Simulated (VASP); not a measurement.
**VASP 6.6.1 run: TlF**

INCAR

```
PREC = Accurate
SIGMA = 0.02
IBRION = -1
METAGGA = TPSS
LASPH = .TRUE.
LCHARG = .FALSE.
LWAVE = .FALSE.
EDIFF = 1E-7
ISMEAR = -1
LREAL = .FALSE.
NSW = 0
ISIF = 2
NBANDS = 17
ENCUT = 520
NELM = 120
```

KPOINTS

```
KPOINTS created by Atomic Simulation Environment
0
Gamma
8 8 8
0 0 0
```

POSCAR

```
Tl F
 1.0000000000000000
     0.0000000000000000    2.8081946606999999    2.8083708175000002
     2.8078827117000000    0.0000000000000000    2.8083708175000002
     2.8078827117000000    2.8081946606999999    0.0000000000000000
 Tl  F
   1   1
Cartesian
  0.0000000000000000  0.0000000000000000  0.0000000000000000
  2.8078827117000000  2.8081946606999999  2.8083708175000002
```

The recommended PBE PAW datasets give the neutral cell 20 valence electrons.

Command

```
mpirun -np 1 vasp_std
```

Question: Predict the outcome of this run.

Answer: It converged. Results: gap between bands v and c on the k mesh 2.17 eV; least direct gap on the k mesh 2.17 eV; pressure -0.2 GPa. Band v is the last that the valence electrons fill when counted band by band, and c is the next.

OSZICAR

```
N       E                     dE             d eps       ncg     rms          rms(c)
DAV:   1     0.110374281034E+03    0.11037E+03   -0.10971E+04  3406   0.110E+03
DAV:   2     0.188346934139E+01   -0.10849E+03   -0.10489E+03  3778   0.276E+02
DAV:   3    -0.132521413418E+01   -0.32087E+01   -0.32001E+01  3950   0.468E+01
DAV:   4    -0.133841347261E+01   -0.13199E-01   -0.13198E-01  4208   0.311E+00
DAV:   5    -0.133851285857E+01   -0.99386E-04   -0.99385E-04  3978   0.270E-01    0.626E+00
DAV:   6    -0.108636148143E+02   -0.95251E+01   -0.68900E+01  3238   0.883E+01    0.794E+00
DAV:   7    -0.102354200878E+02    0.62819E+00   -0.43127E-01  3533   0.599E+00    0.612E+00
DAV:   8    -0.971019446238E+01    0.52523E+00   -0.57626E+00  3286   0.170E+01    0.318E+00
DAV:   9    -0.961912860716E+01    0.91066E-01   -0.78954E-01  3333   0.514E+00    0.802E-01
DAV:  10    -0.965905880144E+01   -0.39930E-01   -0.13809E-01  3334   0.242E+00    0.128E+00
DAV:  11    -0.962872015875E+01    0.30339E-01   -0.17478E-01  3359   0.250E+00    0.206E-01
DAV:  12    -0.963015456488E+01   -0.14344E-02   -0.10866E-02  3290   0.635E-01    0.340E-02
DAV:  13    -0.963025783004E+01   -0.10327E-03   -0.53089E-04  4279   0.154E-01    0.656E-02
DAV:  14    -0.963023922350E+01    0.18607E-04   -0.28336E-04  3292   0.118E-01    0.157E-02
DAV:  15    -0.963023770832E+01    0.15152E-05   -0.44323E-05  3952   0.418E-02    0.703E-03
DAV:  16    -0.963023750345E+01    0.20488E-06   -0.39580E-06  3419   0.145E-02    0.264E-03
DAV:  17    -0.963023711614E+01    0.38730E-06   -0.67807E-07  3797   0.579E-03    0.523E-04
DAV:  18    -0.963023712051E+01   -0.43697E-08   -0.87667E-08  3005   0.196E-03
   1 F= -.96302371E+01 E0= -.96302371E+01  d E =-.516902E-11
```

On sound settings PBE gives a gap of 2.13 eV on its mesh and a pressure of 1.1 GPa for the intended cell.

Run time: the VASP run behind this (2 atoms in its input) took 4.1 min of wall time on one MPI rank of Intel Xeon Platinum 8488C. The host was shared with other jobs, which can slow a run.
